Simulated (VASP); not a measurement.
Wanted: the native input for a VASP 6.6.1 run.

| Item | Value |
| --- | --- |
| Task | single point |
| Functional | PBEsol |
| Potentials or basis | VASP PAW PBE potentials, release 64 (Ru_pv, Ir) |
| Cutoff | 520 eV |
| k mesh | 15 × 15 × 4 |
| Occupations | gaussian, width 0.1 eV |
| Spin | no spin polarisation |
| Dipole correction | no |
| Further INCAR settings | ALGO = Fast; EDIFF = 1e-06; NBANDS = 44 |

The structure of IrRu lies in POSCAR:

```
IrRu
1.0
    2.6939365180      0.0000000000      0.0000000000
   -1.3469682590      2.3330174608      0.0000000000
    0.0000000000      0.0000000000     12.9104097850
Ru Ir
3 3
Direct
    0.6666666667      0.3333333333      0.8333333333
    0.3333333333      0.6666666667      0.1666666667
    0.0000000000      0.0000000000      0.5000000000
    0.0000000000      0.0000000000      0.0000000000
    0.6666666667      0.3333333333      0.3333333333
    0.3333333333      0.6666666667      0.6666666667
```

The cell comes from a database or a generator and needn't be the stable form of this composition.

The cell isn't the ideal one: uniaxial strain along c, a, b and atoms relaxed: -2.0 %.

These files were run (other wordings do the same):

INCAR

```
SYSTEM = IrRu
ALGO = Fast
EDIFF = 1E-6
ENCUT = 520
GGA = PS
ISIF = 2
ISMEAR = 0
LASPH = .TRUE.
LCHARG = .FALSE.
LREAL = .FALSE.
LWAVE = .FALSE.
NBANDS = 44
NELM = 100
PREC = Accurate
SIGMA = 0.1
```

KPOINTS

```
k-points
0
G
  15 15 4
  0 0 0
```

Potentials or basis: VASP PAW PBE potentials, release 64 (Ru_pv, Ir).

Command:

```sh
$ cat potpaw_PBE.64/Ru_pv/POTCAR potpaw_PBE.64/Ir/POTCAR > POTCAR
$ mpirun -np 1 vasp_std > vasp.out
```

Results of the run:

```json
{
  "Pressure": "5.4 GPa",
  "Band gap on the k mesh": "none (metal or under the smearing width)"
}
```

Caveat: the PAW data sets were made with another functional, which shifts forces and pressure a little.

Run time: 5.8 min on 1 thread of Intel(R) Xeon(R) Platinum 8488C (Sapphire Rapids), with other jobs on the host, peak memory 0.39 GiB.
